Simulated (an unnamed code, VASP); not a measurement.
# TaS2: VASP beside the unnamed code

One calculation is typed for both programs; each brings its own data sets and cutoff. How far apart do they land?

Program: the unnamed code. Level of theory: plane waves, with VASP 6.6.1 beside it; band structure at HSE06, spin-orbit coupling. Results are calculated unless marked as measured.

### 1. Set-up

It takes space group P-3m1 (No. 164, trigonal). Conventional cell: a = 3.366 Å, b = 3.366 Å, c = 5.897 Å, α = 90.00°, β = 90.00°, γ = 120.00°. Nearest to Ta lie 6 S at 2.46 Å. Nearest to S lie 3 Ta at 2.46 Å. Farther neighbours and most contacts between anions are not listed.

### 2. The unnamed code: band structure, HSE06, spin-orbit coupling

The unnamed code runs on its fully relativistic PAW (standard-fr) files.

The same path points are solved in both programs, so levels can be compared one by one.

input.yaml reads:

```yaml
crystal:
  lattice:
    - [3.3660002125, 0.0, 0.0]
    - [-1.6830001063, 2.9150416932, 0.0]
    - [0.0, 0.0, 5.8975]
  atoms:
    - { symbol: Ta, position: [0.0, 0.0, 0.0] }
    - { symbol: S, position: [0.6666666667, 0.3333333333, 0.7436477005] }
    - { symbol: S, position: [0.3333333333, 0.6666666667, 0.2563522995] }
hamiltonian:
  xc: { exchange: pbe, correlation: pbe, exx: { coeff: 0.25, omega: 0.2 } }
  pseudopotentials: { kind: paw_fr }
magnetization:
  noncollinear: true
  spin_orbit: true
kpoints:
  mp_grid: { grid: [5, 5, 3] }
  band_path:
    path:
      - [0.0, 0.0, 0.0]
      - [0.44444, 0.0, 0.0]
      - [0.38889, 0.22222, 0.0]
      - [0.18519, 0.18519, 0.0]
      - [0.0, 0.0, 0.11111]
      - [0.0, 0.0, 0.5]
      - [0.44444, 0.0, 0.5]
      - [0.38889, 0.22222, 0.5]
      - [0.18519, 0.18519, 0.5]
      - [0.5, 0.0, 0.38889]
      - [0.33333, 0.33333, 0.0]
      - [0.33333, 0.33333, 0.5]
    npoints: 1
scf:
  occupations: { method: gaussian, width: 0.03 }
  n_extra_bands: 14
output:
  forces: true
  stress: true
  eigenvalues: true
  write_density: true
  write_potential: true
  elf: true
  volumetric_format: npy
```

Command:

```console
> dft run input.yaml --threads 4 --pin off --max-ram 9216MiB --backend cpu --events-out ev --progress --plain --runs-dir out
```

Numbers of over 12 decimals in the logs are rounded to 6 here.

Output:

```text
Warning: output.stress: scf.convergence.dr2_threshold = 1e-7 eV (the SCF's general default) is looser than the 3e-10 eV advised for a printed stress (1e-10 eV for each atom of the cell: 3). What an SCF threshold leaves in a stress goes as its square root, and in the free energy as the threshold itself, and one threshold admits the most on a small cell: [figures from the program's tests cut] Set scf.convergence.dr2_threshold to 3e-10 eV or tighter. The threshold is an SCF's pass mark: one that does not reach it within its budget of iterations ends unconverged, or closes short of it on a stop that the run arms, and scf.convergence.dr2_threshold's page says what that costs each kind of run
Warning: output.stress: scf.exx.energy_threshold = 1e-6 eV is looser than the 3e-8 eV advised for a stress under a hybrid functional (1e-8 eV for each atom of the cell: 3). Every SCF of the exchange loop can meet its threshold on dr2 while the loop round them stops early: no threshold on dr2 bounds what that leaves in the stress. Set scf.exx.energy_threshold to 3e-8 eV or tighter. The threshold is the loop's pass mark: a loop that does not reach it within its budget of cycles ends unconverged, and scf.exx.energy_threshold's page has the law
scf.n_extra_bands = 14 over 25 filled bands (N_el = 25.0): the run solves 39 bands
Engine: dft, aarch64-unknown-linux-gnu
Pseudopotentials: kind: paw_fr
Pseudopotential: Ta, paw_fr, valence charge 13, recommended cutoff 420 eV (normal), Ta.paw#standard-fr
Pseudopotential: S, paw_fr, valence charge 6, recommended cutoff 420 eV (normal), S.paw#standard-fr
Functional definition: unnamed
  parameter a_1 = 0.25
  parameter omega_1 = 0.2/angstrom
  exchange = pbe_x + (-a_1)*pbe_x_sr(omega_1) + a_1*exact_x_sr(omega_1)
  correlation = pbe_c
non-collinear run that drives no moment, with spin-orbit: no starting moment large enough to seed its density (crystal.atoms[].spin), no starting occupations that ask for one, no magnetisation constraint and no magnetic field, so the semilocal B_xc is pinned to zero
Crystal: 3 atoms, lattice volume = 57.866 Å³
Basis set: ecut = 420 eV, 1135 PW (Γ), exchange–correlation on 48×48×80 points (8 copies of the dense FFT grid, shifted against one another)
Bands: 39, of which v1, the nominal top of the filled ones, is band 25 counted from 1 (24 counted from 0)
Symmetry: 12 space group operations + 12 with time reversal
Magnetic group: BNS 164.86 (UNI 1316), of the structure as read, at distance tolerance 3.9e-5 Å
k-points: 12 of 75
Projection manifold: j_resolved (fully-relativistic pseudo-atomic orbitals)
Non-local potential: Ta, projectors of the file, l = 0: 3, l = 1: 4, l = 2: 4, l = 3: 2
Non-local potential: S, projectors of the file, l = 0: 2, l = 1: 4, l = 2: 4
PAW form: soft (Blöchl's): semilocal exchange-correlation on the pseudo side does not see the compensation charge
PAW frozen core: Ta, regenerated for the run's functional, and the local potential with it (the file was generated under x = pbe(κ = 0.804, μ = 0.219515), c = pbe(β = 0.066725))
PAW frozen core: S, regenerated for the run's functional, and the local potential with it (the file was generated under x = pbe(κ = 0.804, μ = 0.219515), c = pbe(β = 0.066725))
PAW one-centre angular grid: Ta, 590 points (default); XC on 64 Gauss nodes
PAW one-centre angular grid: S, 110 points (default); XC on 64 Gauss nodes
Initial density: superposition of atomic densities (chi_scale 0.1, normalization cell, long waves kept (reshape's long-wave potential 0.08 eV rms))
Initial wavefunctions: pseudopotential atomic-orbital guess
Functional: x = pbe(κ = 0.804, μ = 0.219515), c = pbe(β = 0.066725), warm-up for x = pbe(κ = 0.804, μ = 0.219515) + 0.25 (exact − pbe) at short range (hse, ω = 0.2 Å⁻¹), c = pbe(β = 0.066725)
SCF iter   1: F=—  HF=-11763.174059 eV  |F-HF|=—  |Δ(HF+E_count)|=         —  Δρ=5.23e-2  dr2=6.04e0  dr2_m=0.00e0 (ungated)  ethr=1.00e-1  |M|=0.00e0 ∫|m|=0.00e0 μB  |m|>n=0.0e0 m-floor=0.0e0 τ_xc=0.0e0  β_m=0.30  ⟨swp⟩=5.2  Hψ=1673  notcnv=0
preconditioner: auto → none  [insulator: Δε(μ)=0.073 eV  Ē_g=10.197 eV  σ=0.030 eV  W_gap=0.74  n_scr=10 (ndim 8)  ℏωp=20.1 eV  f_vac=0.000  D(μ)=2.48/eV (n_scr^D=22)]
SCF iter   2: F=—  HF=-11762.348327 eV  |F-HF|=—  |Δ(HF+E_count)|=   8.26e-1  Δρ=3.59e-2  dr2=1.66e0  dr2_m=0.00e0 (ungated)  ethr=2.42e-2  |M|=0.00e0 ∫|m|=0.00e0 μB  |m|>n=0.0e0 m-floor=0.0e0 τ_xc=0.0e0  β_m=0.26  ⟨swp⟩=4.2  Hψ=1235  notcnv=0  defer=1
iter 3 solved again at ethr=5.68e-4 eV; its pass at ethr=6.65e-3 eV (dr2=1.42e-1 eV) is discarded
SCF iter   3: F=—  HF=-11762.042309 eV  |F-HF|=—  |Δ(HF+E_count)|=   3.06e-1  Δρ=1.86e-2  dr2=1.42e-1  dr2_m=0.00e0 (ungated)  ethr=5.68e-4  |M|=0.00e0 ∫|m|=0.00e0 μB  |m|>n=0.0e0 m-floor=0.0e0 τ_xc=0.0e0  β_m=0.44  ⟨swp⟩=3.5  Hψ=2083  notcnv=0  defer=3
SCF iter   4: F=—  HF=-11762.018245 eV  |F-HF|=—  |Δ(HF+E_count)|=   2.41e-2  Δρ=5.49e-3  dr2=1.91e-2  dr2_m=0.00e0 (ungated)  ethr=5.68e-4  |M|=0.00e0 ∫|m|=0.00e0 μB  |m|>n=0.0e0 m-floor=0.0e0 τ_xc=0.0e0  β_m=0.58  ⟨swp⟩=3.2  Hψ=1185  notcnv=0  defer=1
[...]
SCF iter   3: F=—  HF=-11746.052967 eV  |F-HF|=—  |Δ(HF+E_count)|=   2.52e-3  Δρ=2.32e-3  dr2=2.62e-3  dr2_m=0.00e0 (ungated)  ethr=3.67e-5  |M|=0.00e0 ∫|m|=0.00e0 μB  |m|>n=0.0e0 m-floor=0.0e0 τ_xc=0.0e0  β_m=0.47  ⟨swp⟩=2.1  Hψ=902  notcnv=0
SCF iter   4: F=—  HF=-11746.052001 eV  |F-HF|=—  |Δ(HF+E_count)|=   9.66e-4  Δρ=6.36e-4  dr2=1.46e-4  dr2_m=0.00e0 (ungated)  ethr=9.68e-6  |M|=0.00e0 ∫|m|=0.00e0 μB  |m|>n=0.0e0 m-floor=0.0e0 τ_xc=0.0e0  β_m=0.59  ⟨swp⟩=3.2  Hψ=958  notcnv=0
SCF iter   5: F=—  HF=-11746.052012 eV  |F-HF|=—  |Δ(HF+E_count)|=   1.13e-5  Δρ=1.71e-4  dr2=9.06e-6  dr2_m=0.00e0 (ungated)  ethr=4.82e-7  |M|=0.00e0 ∫|m|=0.00e0 μB  |m|>n=0.0e0 m-floor=0.0e0 τ_xc=0.0e0  β_m=0.66  ⟨swp⟩=3.0  Hψ=1006  notcnv=0
SCF iter   6: F=-11746.052014 eV  HF=-11746.052014 eV  |F-HF|=1.74e-7  |Δ(HF+E_count)|=   2.16e-6  Δρ=2.08e-5  dr2=2.81e-7  dr2_m=0.00e0 (ungated)  ethr=2.85e-8  |M|=0.00e0 ∫|m|=0.00e0 μB  |m|>n=0.0e0 m-floor=0.0e0 τ_xc=0.0e0  ⟨swp⟩=3.4  Hψ=1105  notcnv=0
SCF 2 stopped early in 6 iterations: F = -11746.052014 eV  dr2 = 2.81e-7
  Residual-converged pass: ⟨swp⟩=3.9  Hψ=1100  notcnv=0  max |occ|·‖R‖ = 6.6e-6 eV (tolerance 6.7e-6 eV)  dr2=2.84e-7  dr2_m=0.00e0 (ungated)  dr2_onsite=6.08e-9  max |Δocc| = 4.2e-9
  greatest PAW one-centre occupation: 0.997 electrons in one spin orbital (limit 2), on the Ta atom at site 0 (counted from 0), in its partial waves of l = 0
hybrid outer 1: dexx = +6.769e-3 eV, tail = 8.57e-6 eV
Projection manifold: j_resolved (fully-relativistic pseudo-atomic orbitals)
Exchange kernel: α = 0.2500, screened, ω = 0.2000 Å⁻¹, Wigner–Seitz truncation, v(0) = 1117.4211 eV·Å³, q-mesh 5×5×3, nearest image of the exchange supercell L = 16.83 Å, pair-density grid 15×15×25, without the augmentation charges, whose exchange is taken in its separable form by FFT convolution over the k-point mesh (sized by the pseudopotential files, 20×20×40 at the most), smooth part of the exact exchange by density-matrix convolution
Frozen-core exchange: fock
SCF iter   1: F=—  HF=-11746.051958 eV  |F-HF|=—  |Δ(HF+E_count)|=         —  Δρ=6.28e-5  dr2=9.89e-7  dr2_m=0.00e0 (ungated)  ethr=1.71e-7  |M|=0.00e0 ∫|m|=0.00e0 μB  |m|>n=0.0e0 m-floor=0.0e0 τ_xc=0.0e0  β_m=0.30  ⟨swp⟩=6.2  Hψ=1327  notcnv=0
preconditioner: auto → none  [insulator: Δε(μ)=0.154 eV  Ē_g=11.878 eV  σ=0.030 eV  W_gap=0.75  n_scr=10 (ndim 8)  ℏωp=20.1 eV  f_vac=0.009  D(μ)=0.80/eV (n_scr^D=2)]
SCF iter   2: F=—  HF=-11746.051958 eV  |F-HF|=—  |Δ(HF+E_count)|=   1.06e-8  Δρ=4.46e-5  dr2=4.23e-7  dr2_m=0.00e0 (ungated)  ethr=3.87e-9  |M|=0.00e0 ∫|m|=0.00e0 μB  |m|>n=0.0e0 m-floor=0.0e0 τ_xc=0.0e0  β_m=0.50  ⟨swp⟩=3.3  Hψ=870  notcnv=0
SCF iter   3: F=—  HF=-11746.051958 eV  |F-HF|=—  |Δ(HF+E_count)|=   1.74e-7  Δρ=9.92e-6  dr2=8.40e-8  dr2_m=0.00e0 (ungated)  ethr=1.68e-9  |M|=0.00e0 ∫|m|=0.00e0 μB  |m|>n=0.0e0 m-floor=0.0e0 τ_xc=0.0e0  β_m=0.47  ⟨swp⟩=3.7  Hψ=917  notcnv=0
SCF iter   4: F=—  HF=-11746.051958 eV  |F-HF|=—  |Δ(HF+E_count)|=   2.08e-8  Δρ=2.53e-6  dr2=5.42e-9  dr2_m=0.00e0 (ungated)  ethr=3.22e-10  |M|=0.00e0 ∫|m|=0.00e0 μB  |m|>n=0.0e0 m-floor=0.0e0 τ_xc=0.0e0  β_m=0.46  ⟨swp⟩=4.0  Hψ=856  notcnv=0
SCF iter   5: F=-11746.051958 eV  HF=-11746.051958 eV  |F-HF|=3.60e-10  |Δ(HF+E_count)|=   1.10e-9  Δρ=1.15e-6  dr2=6.18e-10  dr2_m=0.00e0 (ungated)  ethr=1.95e-11  |M|=0.00e0 ∫|m|=0.00e0 μB  |m|>n=0.0e0 m-floor=0.0e0 τ_xc=0.0e0  ⟨swp⟩=4.3  Hψ=1093  notcnv=0  defer=3
SCF 3 converged in 5 iterations: F = -11746.051958 eV  dr2 = 6.18e-10
  Residual-converged pass: ⟨swp⟩=3.3  Hψ=985  notcnv=0  max |occ|·‖R‖ = 2.7e-7 eV (tolerance 2.7e-7 eV)  dr2=6.20e-10  dr2_m=0.00e0 (ungated)  dr2_onsite=2.88e-11  max |Δocc| = 2.1e-13
hybrid outer 2: dexx = +3.265e-7 eV, tail = 6.34e-9 eV, Δε = 1.56e-3 eV (about 3.92e-5 eV left of the loop's levels), ΔF = 3.00e-5 eV/Å (tail 3.20e-4)
NSCF: frozen V_eff on 12 k-points
hybrid SCF converged: 2 outer / 11 inner (+10 warm-up), last move |dexx| = 3.27e-7 eV, tail = 6.34e-9 eV
Magnetization: |M| = 0.0000 μB,  M = (+0.0000, +0.0000, +0.0000) μB
Absolute magnetization: 0.0000 μB (∫|m|)
  site 0: m = (+0.0000, +0.0000, +0.0000) μB, |m| = 0.0000 μB  (R = 1.02 Å)
  site 1: m = (+0.0000, +0.0000, +0.0000) μB, |m| = 0.0000 μB  (R = 1.02 Å)
  site 2: m = (+0.0000, +0.0000, +0.0000) μB, |m| = 0.0000 μB  (R = 1.02 Å)
Free energy (F): -11746.051958 eV
Frozen-core exchange: fock
Harris-Foulkes:  -11746.051958 eV  (|F-HF|=3.60e-10)
Internal energy: -11746.051598 eV  (E = F + TS)
E sigma→0 (E₀):  -11746.051778 eV
Entropy (-TS):   -0.000360 eV (-0.120 meV/atom)
Fermi energy:    10.536279 eV
--- Per-component energies (eV) ---
  E_band       = -234.032149
  E_kinetic    = 577.733516
  E_local      = -1378.062988  (includes V_loc(G=0)·N_el)
  E_nonlocal   = 69.711732
  E_hartree    = 518.885112
  E_xc         = -330.003346
  E_vxc        = -302.730053  (∫ρ·V_xc dr)
  E_exx        = -58.948219  (= α·E_x^exact, valence–valence)
  E_paw        = -9623.605284  (= ΣΔE_a)
  E_vpaw       = -120.558609  (= ΣTr[D̂ρ^β])
  E_aug_tail   = 0.000137  (compensation charges beyond the density's cutoff)
  E_ewald      = -1518.225034
  E_core_change = -3.537225  (= ΣΔE_core)
  E_smearing   = -0.000360  (= −TS)
  E_closure    = -0.000000  (closes the sum)
  Σ components = -11746.051958   (vs F -11746.051958, Δ=0.00e0)
--- Forces (eV/Å), atoms counted from 1 ---
  atom   1  Ta     0.00000000     0.00000000     0.00000000
  atom   2  S      0.00000000    -0.00000000     0.12475402
  atom   3  S     -0.00000000     0.00000000    -0.12475402
  max |Σ_I F_I| component: 6.94e-18 eV/Å
--- Stress (GPa, compression-positive) ---
        0.648207       0.000000      -0.000000
        0.000000       0.648207      -0.000000
        0.000000      -0.000000       1.640458
  P = ⅓ Tr σ = 0.9790 GPa (9.790 kbar)
--- Band table (eV; the first three rows and the last of 12) ---
  k-point 0: bands = [... 21 lower, 9.2098, 9.3575, 9.3575, 10.3970, 10.3970, 10.6876, 10.6876, 11.0018, ... 10 higher]
  k-point 1: bands = [... 21 lower, 9.0658, 9.2277, 9.2277, 10.5506, 10.5506, 10.6585, 10.6585, 11.7165, ... 10 higher]
  k-point 2: bands = [... 21 lower, 8.0019, 8.4090, 8.4090, 10.1631, 10.1631, 11.8506, 11.8506, 12.1368, ... 10 higher]
  k-point 11: bands = [... 21 lower, 6.0103, 6.8027, 6.8027, 10.8394, 10.8394, 12.8927, 12.8927, 13.3281, ... 10 higher]
```

It took 2.3 min on 4 threads of Arm Neoverse V2, shared host; peak memory 1.5 GiB.

(Part 1 of 2 ends here.)

[Lines on the potential files, build, host, timing and source positions are cut from VASP's logs without a mark.]

[Logs are printed without paths, hosts, clocks, repeated set-up lines and the standing remarks that a program may print on its own settings, such as how far it seeks lower states.]

[Hosts, paths, dates, database ids (printed as entryN), source tags and the programs' standing remarks are cut or masked in the printed files.]
